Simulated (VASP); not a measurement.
# K2S (antifluorite): computed properties

Computed with r2SCAN meta-GGA, VASP's PBE PAW potentials (set 64) (plane waves; VASP).

For K2S, the space group is Fm-3m (225) and the cell comes out as a = 7.415 Å, b = 7.415 Å, c = 7.415 Å, α = 90.00°, β = 90.00°, γ = 90.00°. The volume per atom comes out as 33.97 Å^3/atom. The band gap (over mesh and band path) comes out as 2.75 eV, the smallest direct gap (over mesh and band path) is 2.94 eV and the band-edge character comes out as indirect, X to Γ. The density comes out as 1.80 g/cm³.

```
K2S
1.0
    0.00000     3.70738     3.70738
    3.70738     0.00000     3.70738
    3.70738     3.70738     0.00000
K S
2 1
Direct
  0.25000   0.25000   0.25000
  0.75000   0.75000   0.75000
  0.00000   0.00000   0.00000
```

Measured: a 7.391 Å (computed value off by +0.3 %), as given by Syrotyuk et al., Condensed Matter Physics (2015), arXiv:1510.06546. The calculation is for a static lattice, while the measured a holds thermal and zero-point effects, which are part of the difference.

The compound is K2S in the antifluorite structure. It was relaxed first. Symmetry was kept, so distortions that lower it aren't found.
